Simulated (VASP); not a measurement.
# NbB2 (P6/mmm) in VASP: notebook

Runs on NbB2. Level: r2SCAN. Tasks: single point.

Everything below comes from runs of VASP 6.6.1. Logs are shortened: lines on timing, memory, paths and dates and some standing lists are left out, and cuts for length are marked.

## Step 1: The cell of the first run

Symmetry: P6/mmm, No. 191, hexagonal system. Conventional cell: a = 3.044 Å, b = 3.044 Å, c = 3.246 Å, α = 90.00°, β = 90.00°, γ = 120.00°. Within 3.3 Å of Nb (site symmetry 6/mmm) lie 12 B at 2.39 Å and 8 Nb at 3.04 to 3.25 Å. Within 2.4 Å of B (site symmetry -6m2) lie 3 B at 1.76 Å and 6 Nb at 2.39 Å.

## Step 2: Single point, r2SCAN (8.68 Å³/atom)

Contents of POSCAR:

```
NbB2
1.0
    3.0435561620      0.0000000000      0.0000000000
   -1.5217780810      2.6357969541      0.0000000000
    0.0000000000      0.0000000000      3.2456022886
Nb B
1 2
Direct
    0.0000000000      0.0000000000      0.0000000000
    0.3333333333      0.6666666667      0.5000000000
    0.6666666667      0.3333333333      0.5000000000
```

Contents of INCAR.step1:

```
PREC     = Accurate       # precision mode
ENCUT    = 520            # plane-wave cutoff, eV
ISMEAR   = 0              # smearing method
SIGMA    = 0.1            # smearing width, eV
LREAL    = False          # projectors in reciprocal space
LASPH    = True           # aspherical terms in the spheres
NELM     = 60             # most SCF steps
NBANDS   = 16             # bands
GGA      = PE             # functional
ALGO     = Normal         # electronic algorithm
EDIFF    = 1E-4           # SCF threshold, eV
LWAVE    = True           # write WAVECAR
LCHARG   = False          # write CHGCAR
```

Contents of INCAR.step2:

```
PREC     = Accurate       # precision mode
ENCUT    = 520            # plane-wave cutoff, eV
EDIFF    = 1E-7           # SCF threshold, eV
ISMEAR   = 0              # smearing method
SIGMA    = 0.1            # smearing width, eV
LREAL    = False          # projectors in reciprocal space
LASPH    = True           # aspherical terms in the spheres
NELM     = 60             # most SCF steps
ALGO     = Normal         # electronic algorithm
ISIF     = 2              # what is computed and relaxed
LWAVE    = False          # write WAVECAR
LCHARG   = False          # write CHGCAR
METAGGA  = R2SCAN         # meta-GGA
LMIXTAU  = True         
NBANDS   = 16             # bands
ISTART   = 1
```

Contents of KPOINTS:

```
regular mesh
0
Gamma
  15 15 12
```

Potentials or basis: VASP PAW PBE potentials, release 64 (Nb_sv, B).

Run with:

```sh
$ cat potpaw_PBE.64/Nb_sv/POTCAR potpaw_PBE.64/B/POTCAR > POTCAR
$ cp INCAR.step1 INCAR
$ mpirun -np 1 vasp_std > vasp.out
$ cp INCAR.step2 INCAR
$ mpirun -np 1 vasp_std > vasp.out
```

OUTCAR:

```text
PREC = Accurate
   ENCUT = 520
   EDIFF = 1E-7
   ISMEAR = 0
   LREAL = False
   LASPH = True
   NELM = 60
   ISIF = 2
   METAGGA = R2SCAN
   ISTART = 1

 ion  position               nearest neighbor table
   1  0.000  0.000  0.000-   2 2.39   3 2.39   2 2.39   3 2.39   2 2.39   2 2.39   3 2.39   3 2.39
                             3 2.39   3 2.39   2 2.39   2 2.39
   2  0.333  0.667  0.500-   3 1.76   3 1.76   3 1.76   1 2.39   1 2.39   1 2.39   1 2.39   1 2.39
                             1 2.39
   3  0.667  0.333  0.500-   2 1.76   2 1.76   2 1.76   1 2.39   1 2.39   1 2.39   1 2.39   1 2.39
                             1 2.39

  LATTYP: Found a hexagonal cell.
 ALAT       =     3.0435561620
 C/A-ratio  =     1.0663848853

  Lattice vectors:

 A1 = (   3.0435561620,   0.0000000000,   0.0000000000)
 A2 = (  -1.5217780810,   2.6357969541,   0.0000000000)
 A3 = (   0.0000000000,   0.0000000000,   3.2456022886)

Analysis of symmetry for initial positions (statically):
=====================================================================
 Subroutine PRICEL returns:
 Original cell was already a primitive cell.

 Routine SETGRP: Setting up the symmetry group for a
 hexagonal supercell.

 Subroutine GETGRP returns: Found 24 space group operations
 (whereof 24 operations were pure point group operations)
 out of a pool of 24 trial point group operations.

The static configuration has the point symmetry D_6h.

Analysis of symmetry for dynamics (positions and initial velocities):
=====================================================================
 Subroutine PRICEL returns:
 Original cell was already a primitive cell.

 Routine SETGRP: Setting up the symmetry group for a
 hexagonal supercell.

 Subroutine GETGRP returns: Found 24 space group operations
 (whereof 24 operations were pure point group operations)
 out of a pool of 24 trial point group operations.

The dynamic configuration has the point symmetry D_6h.

 Subroutine INISYM returns: Found 24 space group operations
 (whereof 24 operations are pure point group operations),
 and found     1 'primitive' translations

----------------------------------------------------------------------------------------

                                     Primitive cell

  volume of cell :      26.0369

  direct lattice vectors                    reciprocal lattice vectors
     3.043556162  0.000000000  0.000000000     0.328563019  0.189695947  0.000000000
    -1.521778081  2.635796954  0.000000000     0.000000000  0.379391895  0.000000000
     0.000000000  0.000000000  3.245602289     0.000000000  0.000000000  0.308109223

  length of vectors
     3.043556162  3.043556162  3.245602289     0.379391895  0.379391895  0.308109223

  position of ions in fractional coordinates (direct lattice)
     0.000000000  0.000000000  0.000000000
     0.333333333  0.666666667  0.500000000
     0.666666667  0.333333333  0.500000000

  ion indices of the primitive-cell ions
   primitive index   ion index
                 1           1
                 2           2
                 3           3

----------------------------------------------------------------------------------------

 KPOINTS: regular mesh

Automatic generation of k-mesh.
 Grid dimensions read from file:
 generate k-points for:   15   15   12

 Generating k-lattice:

  Cartesian coordinates                     Fractional coordinates (reciprocal lattice)
     0.021904201  0.012646396  0.000000000     0.066666667  0.000000000  0.000000000
     0.000000000  0.025292793  0.000000000     0.000000000  0.066666667  0.000000000
     0.000000000  0.000000000  0.025675769     0.000000000  0.000000000  0.083333333

  Length of vectors
     0.025292793  0.025292793  0.025675769

  Shift w.r.t. Gamma in fractional coordinates (k-lattice)
     0.000000000  0.000000000  0.000000000

 Subroutine IBZKPT returns following result:
 ===========================================

 Found    189 irreducible k-points:

 Following reciprocal coordinates:
            Coordinates               Weight
  0.000000  0.000000  0.000000      1.000000
  0.066667  0.000000  0.000000      6.000000
  0.133333  0.000000  0.000000      6.000000
  0.200000 -0.000000  0.000000      6.000000
  0.266667  0.000000  0.000000      6.000000
  0.333333  0.000000  0.000000      6.000000
[... 16 lines left out ...]
  0.333333  0.200000  0.000000     12.000000
  0.400000  0.200000  0.000000      6.000000
 [... further k-points ...]
   k-points           NKPTS =    189   k-points in BZ     NKDIM =    189   number of bands    NBANDS=     16
   number of dos      NEDOS =    301   number of ions     NIONS =      3
   total plane-waves  NPLWV =  13824
   dimension x,y,z NGX =    24 NGY =   24 NGZ =   24
   dimension x,y,z NGXF=    48 NGYF=   48 NGZF=   48
   ions per type =               1   2
   NGX,Y,Z   is equivalent  to a cutoff of  13.11, 13.11, 12.29 a.u.
   NGXF,Y,Z  is equivalent  to a cutoff of  26.22, 26.22, 24.59 a.u.
 SYSTEM =  unknown system
   PREC   = accura    normal or accurate (medium, high low for compatibility)
   ISTART =      1    job   : 0-new  1-cont  2-samecut
   ICHARG =      0    charge: 1-file 2-atom 10-const
   ISPIN  =      1    spin polarized calculation?
   LNONCOLLINEAR =      F non collinear calculations
   LSORBIT =      F    spin-orbit coupling
   LASPH  =      T    aspherical Exc in radial PAW
   ENCUT  =  520.0 eV  38.22 Ry    6.18 a.u.   5.66  5.66  6.03*2*pi/ulx,y,z
   NELM   =     60;   NELMIN=  2; NELMDL=  0     # of ELM steps
   EDIFF  = 0.1E-06   stopping-criterion for ELM
   LREAL  =      F    real-space projection
   EDIFFG = 0.1E-05   stopping-criterion for IOM
   NSW    =      0    number of steps for IOM
   IBRION =     -1    ionic relax: 0-MD 1-quasi-New 2-CG
   NFREE  =      0    steps in history (QN), initial steepest desc. (CG)
   ISIF   =      2    stress and relaxation
   ISYM   =      2    0-nonsym 1-usesym 2-fastsym
   POTIM  = 0.5000    time-step for ionic-motion
   TEBEG  =    0.0;   TEEND  =   0.0 temperature during run
   PSTRESS=    0.0 pullay stress
   NELECT =      19.0000    total number of electrons
   NUPDOWN=      -1.0000    fix difference up-down
   EMIN   =  10.00;   EMAX   =-10.00  energy-range for DOS
   EFERMI =   0.00;   METHOD = LEGACY
   ISMEAR =     0;   SIGMA  =   0.10  broadening in eV -4-tet -1-fermi 0-gaus
   EFERMI_NEDOS =   21; number of points for ismear=-14 and -15
   IALGO  =     38    algorithm
   IMIX   =      4    mixing-type and parameters
     AMIX     =   0.40;   BMIX     =  1.00
     AMIX_MAG =   1.60;   BMIX_MAG =  1.00
  volume/ion in A,a.u.               =       8.68        58.57
  Fermi-wavevector in a.u.,A,eV,Ry     =   1.473884  2.785236 29.556381  2.172333
  Thomas-Fermi vector in A             =   2.588722
   LORBIT       =      0    0 simple, 1 ext, 2 COOP (PROOUT), +10 PAW based schemes
   METAGGA = R2SCAN    functional components
   LHFCALC =     F    Hartree Fock is set to
   AEXX    =    0.0000 exact exchange contribution
   IVDW    =     0    specifies the selected vdW correction
   LEPSILON=     F    determine dielectric tensor
   LRPA    =     F    only Hartree local field effects (RPA)
 non-spin polarized calculation
 Gauss-broadening in eV      SIGMA  =   0.10
  energy-cutoff  :      520.00
  volume of cell :       26.04
 maximum number of plane-waves:       721
 NGX is ok and might be reduce to    24
   NGX = 11   NGY = 11   NGZ = 13

 number of electron      19.0000000 magnetization

 Free energy of the ion-electron system (eV)
  ---------------------------------------------------
  ext. energy  EPLUGINS =         0.00000000
  ---------------------------------------------------
  free energy    TOTEN  =       -41.69768276 eV

  energy without entropy =      -41.69385168  energy(sigma->0) =      -41.69576722

 E-fermi :  13.5284     XC(G=0): -14.5165

 val. band max:       13.5229230837   @ k =   0.3333   0.3333   0.0000
 cond. band min:      13.5290430380   @ k =   0.3333   0.0667   0.1667
 fundamental gap:      0.0061199542
 Fermi energy:        13.5284108830

 k-point     1 :       0.0000    0.0000    0.0000
  band No.  band energies     occupation
      1     -44.0979      2.00000
      2     -19.5928      2.00000
      3     -19.0550      2.00000
      4     -19.0550      2.00000
      5      -2.1634      2.00000
      6       8.6747      2.00000
[... 8 lines left out ...]
     15      18.0792      0.00000
     16      18.1635      0.00000

 k-point     2 :       0.0667    0.0000    0.0000
  band No.  band energies     occupation
      1     -44.0926      2.00000
      2     -19.5853      2.00000
      3     -19.0997      2.00000
      4     -19.0648      2.00000
      5      -2.0604      2.00000
      6       8.4133      2.00000
[... 8 lines left out ...]
     15      18.7569      0.00000
     16      18.9400      0.00000

 k-point     3 :       0.1333    0.0000    0.0000
  band No.  band energies     occupation
      1     -44.0776      2.00000
      2     -19.5642      2.00000
      3     -19.2244      2.00000
      4     -19.0923      2.00000
      5      -1.7596      2.00000
      6       7.7385      2.00000
[... 8 lines left out ...]
     15      19.6623      0.00000
     16      20.3540      0.00000

 k-point     4 :       0.2000   -0.0000    0.0000
  band No.  band energies     occupation
      1     -44.0554      2.00000
      2     -19.5330      2.00000
      3     -19.4041      2.00000
      4     -19.1326      2.00000
      5      -1.2828      2.00000
      6       6.8470      2.00000
[... 8 lines left out ...]
     15      20.3324      0.00000
     16      21.2018      0.00000

 k-point     5 :       0.2667    0.0000    0.0000
  band No.  band energies     occupation
      1     -44.0297      2.00000
      2     -19.6050      2.00000
      3     -19.4968      2.00000
      4     -19.1784      2.00000
      5      -0.6589      2.00000
      6       5.8728      2.00000
[... 8 lines left out ...]
     15      20.5777      0.00000
     16      22.9996      0.00000

 k-point     6 :       0.3333    0.0000    0.0000
  band No.  band energies     occupation
      1     -44.0050      2.00000
      2     -19.7919      2.00000
      3     -19.4621      2.00000
      4     -19.2219      2.00000
      5       0.0804      2.00000
      6       4.8794      2.00000
[... 8 lines left out ...]
     15      21.4828      0.00000
     16      23.6551      0.00000
[... 267 lines left out ...]
 k-point    21 :       0.2000    0.2000    0.0000
  band No.  band energies     occupation
      1     -43.9991      2.00000
      2     -19.7490      2.00000
      3     -19.4537      2.00000
      4     -19.3272      2.00000
      5       0.2751      2.00000
      6       5.2300      2.00000
[... 8 lines left out ...]
     15      21.4146      0.00000
     16      23.3143      0.00000

 k-point    22 :       0.2667    0.2000    0.0000
  band No.  band energies     occupation
      1     -43.9808      2.00000
      2     -19.8358      2.00000
      3     -19.4280      2.00000
      4     -19.4113      2.00000
      5       1.0556      2.00000
      6       4.5747      2.00000
[... 8 lines left out ...]
     15      21.7148      0.00000
     16      24.0346      0.00000

 k-point    23 :       0.3333    0.2000    0.0000
  band No.  band energies     occupation
      1     -43.9684      2.00000
      2     -19.8899      2.00000
      3     -19.4725      2.00000
      4     -19.4105      2.00000
      5       1.9157      2.00000
      6       3.7762      2.00000
[... 8 lines left out ...]
     15      22.3443      0.00000
     16      23.9832      0.00000

 k-point    24 :       0.4000    0.2000    0.0000
  band No.  band energies     occupation
      1     -43.9639      2.00000
      2     -19.9082      2.00000
      3     -19.4949      2.00000
      4     -19.4043      2.00000
      5       2.6637      2.00000
      6       3.0394      2.00000
[... 8 lines left out ...]
     15      22.8020      0.00000
     16      23.8100      0.00000

 [... further k-points ...]

------------------------ aborting loop because EDIFF is reached ----------------------------------------

  FORCE on cell =-STRESS in cart. coord.  units (eV):
  Direction    XX          YY          ZZ          XY          YZ          ZX
  --------------------------------------------------------------------------------------
  -------------------------------------------------------------------------------------
  Total        3.3451221      3.3451221      3.2922539     -0.0000000     -0.0000000      0.0000000
  in kB      205.8419968    205.8419968    202.5887508     -0.0000000     -0.0000000      0.0000000
  external PRESSURE =     204.7575815 kB  Pullay stress =       0.0000000 kB

 VOLUME and BASIS-vectors are now :
 -----------------------------------------------------------------------------
  energy-cutoff  :      520.00
  volume of cell :       26.04
      direct lattice vectors                 reciprocal lattice vectors
     3.043556162  0.000000000  0.000000000     0.328563019  0.189695947  0.000000000
    -1.521778081  2.635796954  0.000000000     0.000000000  0.379391895  0.000000000
     0.000000000  0.000000000  3.245602289     0.000000000  0.000000000  0.308109223

 POSITION                                       TOTAL-FORCE (eV/Angst)
 -----------------------------------------------------------------------------------
      0.00000      0.00000      0.00000         0.000000     -0.000000      0.000000
     -0.00000      1.75720      1.62280         0.000000      0.000000      0.000000
      1.52178      0.87860      1.62280        -0.000000      0.000000      0.000000
 -----------------------------------------------------------------------------------
    total drift:                               -0.000000      0.000000      0.000000

  FREE ENERGIE OF THE ION-ELECTRON SYSTEM (eV)
  ---------------------------------------------------
  free  energy   TOTEN  =       -41.6976827639 eV

  energy  without entropy=      -41.6938516830  energy(sigma->0) =      -41.69576722
```

Wall time 2.2 min (1 thread of Intel Xeon 6975P-C (Granite Rapids), shared host); peak memory 0.2 GiB.

Results:

| Property | Result |
| --- | --- |
| Free energy | -41.6977 eV |
| Pressure | 20.5 GPa |
| Band gap on the k mesh | zero (an odd number of electrons rules out a gap without spin polarisation) |

Caveat: the cell stands under pressure; the PAW data sets were made with another functional, which shifts forces and pressure a little; an odd number of electrons without spin polarisation forces a metal; a magnetic or distorted state may lie lower.

(Continued in part 2 of 2.)
